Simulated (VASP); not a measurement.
# Ca3P2 (Pm-3m) in VASP: elastic constants with PBEsol

Aim: the elastic constants of Ca3P2 with PBEsol.

Everything below comes from runs of VASP 6.6.1. Logs are shortened: lines on timing, memory, paths and dates and some standing lists are left out, and cuts for length are marked.

### Step 1. The cell of the first run

The structure is cubic, space group Pm-3m (No. 221). The conventional cell has a = 5.310 Å, b = 5.310 Å, c = 5.310 Å, α = 90.00°, β = 90.00°, γ = 90.00°. Within 3.5 Å of Ca (site symmetry 4/mmm) lie 2 P at 2.65 Å. P (site symmetry m-3m) has 12 Ca at 3.75 Å and 8 P at 4.60 Å within 4.9 Å. P (site symmetry m-3m) has 6 Ca at 2.65 Å within 3.5 Å.

### Step 2. Elastic constants, PBEsol

INCAR reads:

```
ALGO = Normal
EDIFF = 1E-8
ENCUT = 600
GGA = PS
IBRION = 6
ISIF = 3
ISMEAR = 0
LASPH = True
LCHARG = False
LREAL = False
LWAVE = False
NELM = 100
NFREE = 2
NSW = 1
POTIM = 0.015
PREC = Accurate
SIGMA = 0.01
```

KPOINTS reads:

```
k-points
0
Gamma
  4 4 4
```

POSCAR reads:

```
Ca3P2
1.0
    5.3100000000      0.0000000000      0.0000000000
    0.0000000000      5.3100000000      0.0000000000
    0.0000000000      0.0000000000      5.3100000000
Ca P
3 2
Direct
    0.0000000000      0.5000000000      0.5000000000
    0.5000000000      0.0000000000      0.5000000000
    0.5000000000      0.5000000000      0.0000000000
    0.0000000000      0.0000000000      0.0000000000
    0.5000000000      0.5000000000      0.5000000000
```

Potentials or basis: VASP PAW PBE potentials, release 64 (Ca_sv, P).

Launch:

```sh
$ cat potpaw_PBE.64/Ca_sv/POTCAR potpaw_PBE.64/P/POTCAR > POTCAR
$ mpirun -np 1 vasp_std > vasp.out
```

OUTCAR:

```text
EDIFF = 1E-8
   ENCUT = 600
   GGA = PS
   IBRION = 6
   ISIF = 3
   ISMEAR = 0
   LASPH = True
   LREAL = False
   NELM = 100
   NFREE = 2
   NSW = 1
   POTIM = 0.015
   PREC = Accurate

 ion  position               nearest neighbor table
   1  0.000  0.500  0.500-   5 2.65   5 2.65
   2  0.500  0.000  0.500-   5 2.65   5 2.65
   3  0.500  0.500  0.000-   5 2.65   5 2.65
   4  0.000  0.000  0.000-
   5  0.500  0.500  0.500-   1 2.65   2 2.65   3 2.65   3 2.65   2 2.65   1 2.65

  LATTYP: Found a simple cubic cell.
 ALAT       =     5.3100000000

  Lattice vectors:

 A1 = (   5.3100000000,   0.0000000000,   0.0000000000)
 A2 = (   0.0000000000,   5.3100000000,   0.0000000000)
 A3 = (   0.0000000000,   0.0000000000,   5.3100000000)

Analysis of symmetry for initial positions (statically):
=====================================================================
 Subroutine PRICEL returns:
 Original cell was already a primitive cell.

 Routine SETGRP: Setting up the symmetry group for a
 simple cubic supercell.

 Subroutine GETGRP returns: Found 48 space group operations
 (whereof 48 operations were pure point group operations)
 out of a pool of 48 trial point group operations.

The static configuration has the point symmetry O_h .

Analysis of symmetry for dynamics (positions and initial velocities):
=====================================================================
 Subroutine PRICEL returns:
 Original cell was already a primitive cell.

 Routine SETGRP: Setting up the symmetry group for a
 simple cubic supercell.

 Subroutine GETGRP returns: Found 48 space group operations
 (whereof 48 operations were pure point group operations)
 out of a pool of 48 trial point group operations.

The dynamic configuration has the point symmetry O_h .

 Subroutine INISYM returns: Found 48 space group operations
 (whereof 48 operations are pure point group operations),
 and found     1 'primitive' translations

----------------------------------------------------------------------------------------

                                     Primitive cell

  volume of cell :     149.7213

  direct lattice vectors                    reciprocal lattice vectors
     5.310000000  0.000000000  0.000000000     0.188323917  0.000000000  0.000000000
     0.000000000  5.310000000  0.000000000     0.000000000  0.188323917  0.000000000
     0.000000000  0.000000000  5.310000000     0.000000000  0.000000000  0.188323917

  length of vectors
     5.310000000  5.310000000  5.310000000     0.188323917  0.188323917  0.188323917

  position of ions in fractional coordinates (direct lattice)
     0.000000000  0.500000000  0.500000000
     0.500000000  0.000000000  0.500000000
     0.500000000  0.500000000  0.000000000
     0.000000000  0.000000000  0.000000000
     0.500000000  0.500000000  0.500000000

  ion indices of the primitive-cell ions
   primitive index   ion index
                 1           1
                 2           2
                 3           3
                 4           4
                 5           5

----------------------------------------------------------------------------------------

 KPOINTS: k-points

Automatic generation of k-mesh.
 Grid dimensions read from file:
 generate k-points for:    4    4    4

 Generating k-lattice:

  Cartesian coordinates                     Fractional coordinates (reciprocal lattice)
     0.047080979  0.000000000  0.000000000     0.250000000  0.000000000  0.000000000
     0.000000000  0.047080979  0.000000000     0.000000000  0.250000000  0.000000000
     0.000000000  0.000000000  0.047080979     0.000000000  0.000000000  0.250000000

  Length of vectors
[... 32 lines left out ...]
   ISTART =      0    job   : 0-new  1-cont  2-samecut
   ICHARG =      2    charge: 1-file 2-atom 10-const
   ISPIN  =      1    spin polarized calculation?
   LNONCOLLINEAR =      F non collinear calculations
   LSORBIT =      F    spin-orbit coupling
   LASPH  =      T    aspherical Exc in radial PAW
   ENCUT  =  600.0 eV  44.10 Ry    6.64 a.u.  10.61 10.61 10.61*2*pi/ulx,y,z
   NELM   =    100;   NELMIN=  2; NELMDL= -5     # of ELM steps
   EDIFF  = 0.1E-07   stopping-criterion for ELM
   LREAL  =      F    real-space projection
   EDIFFG = 0.1E-06   stopping-criterion for IOM
   NSW    =     97    number of steps for IOM
   IBRION =      6    ionic relax: 0-MD 1-quasi-New 2-CG
   NFREE  =      2    steps in history (QN), initial steepest desc. (CG)
   ISIF   =      3    stress and relaxation
   ISYM   =      2    0-nonsym 1-usesym 2-fastsym
   POTIM  = 0.0150    time-step for ionic-motion
   TEBEG  =    0.0;   TEEND  =   0.0 temperature during run
   PSTRESS=    0.0 pullay stress
   NELECT =      40.0000    total number of electrons
   NUPDOWN=      -1.0000    fix difference up-down
   EMIN   =  10.00;   EMAX   =-10.00  energy-range for DOS
   EFERMI =   0.00;   METHOD = LEGACY
   ISMEAR =     0;   SIGMA  =   0.01  broadening in eV -4-tet -1-fermi 0-gaus
   EFERMI_NEDOS =   21; number of points for ismear=-14 and -15
   IALGO  =     38    algorithm
   IMIX   =      4    mixing-type and parameters
     AMIX     =   0.40;   BMIX     =  1.00
     AMIX_MAG =   1.60;   BMIX_MAG =  1.00
  volume/ion in A,a.u.               =      29.94       202.07
  Fermi-wavevector in a.u.,A,eV,Ry     =   1.054388  1.992504 15.126050  1.111733
  Thomas-Fermi vector in A             =   2.189546
   LORBIT       =      0    0 simple, 1 ext, 2 COOP (PROOUT), +10 PAW based schemes
   GGA     = PS    functional components
   LHFCALC =     F    Hartree Fock is set to
   AEXX    =    0.0000 exact exchange contribution
   IVDW    =     0    specifies the selected vdW correction
   LEPSILON=     F    determine dielectric tensor
   LRPA    =     F    only Hartree local field effects (RPA)
 finite differences with symmetry
 non-spin polarized calculation
 Gauss-broadening in eV      SIGMA  =   0.01
  energy-cutoff  :      600.00
  volume of cell :      149.72
 maximum number of plane-waves:      5030
   NGX = 21   NGY = 21   NGZ = 21

--------------------------------------- Ionic step        1  -------------------------------------------

 number of electron      39.9999988 magnetization

 Free energy of the ion-electron system (eV)
  ---------------------------------------------------
  ext. energy  EPLUGINS =         0.00000000
  ---------------------------------------------------
  free energy    TOTEN  =       -21.55138000 eV

  energy without entropy =      -21.55138000  energy(sigma->0) =      -21.55138000

------------------------ aborting loop because EDIFF is reached ----------------------------------------

  FORCE on cell =-STRESS in cart. coord.  units (eV):
  Direction    XX          YY          ZZ          XY          YZ          ZX
  --------------------------------------------------------------------------------------
  -------------------------------------------------------------------------------------
  Total       -1.2783037     -1.2783037     -1.2783037     -0.0000000      0.0000000      0.0000000
  in kB      -13.6792116    -13.6792116    -13.6792116     -0.0000000      0.0000000      0.0000000
  external PRESSURE =     -13.6792116 kB  Pullay stress =       0.0000000 kB
[... 98 lines left out ...]
  FREE ENERGIE OF THE ION-ELECTRON SYSTEM (eV)
  ---------------------------------------------------
  free  energy   TOTEN  =       -21.5589219526 eV

  energy  without entropy=      -21.5589219526  energy(sigma->0) =      -21.55892195

[... ionic steps 4 to 18 ...]

--------------------------------------- Ionic step       19  -------------------------------------------

 number of electron      39.9999989 magnetization

------------------------ aborting loop because EDIFF is reached ----------------------------------------
[... 73 lines left out ...]
--------------------------------------- Ionic step       21  -------------------------------------------

 number of electron      39.9999989 magnetization

 Free energy of the ion-electron system (eV)
  ---------------------------------------------------
  ext. energy  EPLUGINS =         0.00000000
  ---------------------------------------------------
  free energy    TOTEN  =       -21.55037006 eV

  energy without entropy =      -21.55037006  energy(sigma->0) =      -21.55037006

 E-fermi :   2.6291     XC(G=0):  -8.5282

 val. band max:        2.5812803053   @ k =   0.0000   0.0000   0.0000
 cond. band min:       2.8621414640   @ k =   0.0000   0.0000   0.0000
 fundamental gap:      0.2808611587
 Fermi energy:         2.6291291768

 k-point     1 :       0.0000    0.0000    0.0000
  band No.  band energies     occupation
      1     -38.3258      2.00000
      2     -38.2986      2.00000
      3     -38.2982      2.00000
      4     -19.5154      2.00000
      5     -19.5153      2.00000
      6     -19.5153      2.00000
[... 507 lines left out ...]
  FREE ENERGIE OF THE ION-ELECTRON SYSTEM (eV)
  ---------------------------------------------------
  free  energy   TOTEN  =       -21.5503700554 eV

  energy  without entropy=      -21.5503700554  energy(sigma->0) =      -21.55037006

 INTERNAL STRAIN TENSORS FROM STRAINED CELLS
 ============================================

 INTERNAL STRAIN TENSOR FOR ION    1 for displacements in x,y,z  (eV/Angst):
          X           Y           Z          XY          YZ          ZX
  --------------------------------------------------------------------------------
  x     0.00000     0.00000     0.00000     0.00000     0.00000     0.00000
  y     0.00000     0.00000     0.00000     0.00000     0.00000     0.00000
  z     0.00000     0.00000     0.00000     0.00000     0.00000     0.00000

 INTERNAL STRAIN TENSORS FROM DISPLACED ATOMS
 ============================================

 INTERNAL STRAIN TENSOR FOR ION    1 for displacements in x,y,z  (eV/Angst):
          X           Y           Z          XY          YZ          ZX
  --------------------------------------------------------------------------------
  x     0.00000     0.00000     0.00000     0.00000     0.00000     0.00000
  y     0.00000     0.00000     0.00000     0.00000     0.00000     0.00000
  z     0.00000     0.00000     0.00000     0.00000     0.00000     0.00000

 INTERNAL STRAIN TENSOR FOR ION    5 for displacements in x,y,z  (eV/Angst):
          X           Y           Z          XY          YZ          ZX
  --------------------------------------------------------------------------------
  x     0.00000     0.00000     0.00000     0.00000     0.00000     0.00000
  y     0.00000     0.00000     0.00000     0.00000     0.00000     0.00000
  z     0.00000     0.00000     0.00000     0.00000     0.00000     0.00000

 Eigenvectors and eigenvalues of the dynamical matrix
 ----------------------------------------------------

   1 f  =   11.293712 THz    70.960483 2PiTHz  376.717672 cm-1    46.707018 meV
             X         Y         Z           dx          dy          dz
      0.000000  2.655000  2.655000    -0.692911   -0.005331    0.000000
      2.655000  0.000000  2.655000     0.044125    0.083714    0.000000
      2.655000  2.655000  0.000000     0.044125   -0.005331   -0.000000
      0.000000  0.000000  0.000000    -0.020174    0.002437    0.000000
      2.655000  2.655000  2.655000     0.707946   -0.085531    0.000000
[... 105 lines left out ...]
  15 f/i=    3.917521 THz    24.614511 2PiTHz  130.674441 cm-1    16.201558 meV
             X         Y         Z           dx          dy          dz
      0.000000  2.655000  2.655000     0.037160   -0.293198   -0.007782
      2.655000  0.000000  2.655000    -0.309003    0.035259   -0.007782
      2.655000  2.655000  0.000000    -0.309003   -0.293198    0.000936
      0.000000  0.000000  0.000000     0.570437    0.541259    0.014366
      2.655000  2.655000  2.655000     0.091145    0.086483    0.002295

--------------------------------------------------------------------------------------------------------

 ELASTIC MODULI CONTR FROM IONIC RELAXATION (kBar)
 Direction    XX          YY          ZZ          XY          YZ          ZX
 --------------------------------------------------------------------------------
 XX           0.0000      0.0000      0.0000      0.0000      0.0000      0.0000
 YY           0.0000      0.0000      0.0000      0.0000      0.0000      0.0000
 ZZ           0.0000      0.0000      0.0000      0.0000      0.0000      0.0000
 XY           0.0000      0.0000      0.0000      0.0000      0.0000      0.0000
 YZ           0.0000      0.0000      0.0000      0.0000      0.0000      0.0000
 ZX           0.0000      0.0000      0.0000      0.0000      0.0000      0.0000
 --------------------------------------------------------------------------------

 TOTAL ELASTIC MODULI (kBar)
 Direction    XX          YY          ZZ          XY          YZ          ZX
 --------------------------------------------------------------------------------
 XX        1070.3025     35.9158     35.9158      0.0000     -0.0000      0.0000
 YY          35.9158   1070.3025     35.9158     -0.0000     -0.0000     -0.0000
 ZZ          35.9158     35.9158   1070.3025     -0.0000     -0.0000      0.0000
 XY           0.0000     -0.0000     -0.0000    162.5345      0.0000      0.0000
 YZ          -0.0000     -0.0000     -0.0000      0.0000    162.5345      0.0000
 ZX           0.0000     -0.0000      0.0000      0.0000      0.0000    162.5345
 --------------------------------------------------------------------------------
```

Wall time 39 min (1 thread of Intel Xeon 8259CL, shared host); peak memory 0.42 GiB.

What came out:

```yaml
Elastic_constants_C11_C12_C44: 106, 2, 16 GPa
Voigt_bulk_modulus: 37 GPa
Highest_phonon_frequency_at_Γ: 377 cm⁻¹
Most_unstable_mode: 131i cm⁻¹
```

Phonon frequencies in cm⁻¹ (negative: imaginary):
```csv
q point,frequencies
"(0.000, 0.000, 0.000)",-131 -131 -131 -45 -45 -45 0 0 0 151 151 151 377 377 377
```

Elastic tensor in Voigt notation (GPa, in the Cartesian axes of the cell as first typed):
```
106   2   2   0   0   0
  2 106   2   0   0   0
  2   2 106   0   0   0
  0   0   0  16   0   0
  0   0   0   0  16   0
  0   0   0   0   0  16
```

Clamped-ion elastic tensor (GPa):
```
106   2   2   0   0   0
  2 106   2   0   0   0
  2   2 106   0   0   0
  0   0   0  16   0   0
  0   0   0   0  16   0
  0   0   0   0   0  16
```

On the elastic constants: the cell is under a tension of 1.4 GPa (a pressure of −1.4 GPa), the mean of the first three numbers on OUTCAR's first "in kB" line. With IBRION = 6, VASP's tables follow a convention in which the nine constants of the upper-left block (C11, C12, …, C33) lack the cell's pressure, while stability, moduli and sound speeds follow from the slopes of stress against strain, which include it. So 1.4 GPa was taken from those nine, and the others, such as C44, are unchanged. That makes C11 106 GPa in place of 107, and the Voigt bulk modulus 37 GPa in place of 38. The table in the OUTCAR excerpt is as VASP printed it.

Caveat: the cell is under stress, which shifts elastic constants; some modes are imaginary; the PAW data sets were made with another functional, which shifts forces and pressure a little.
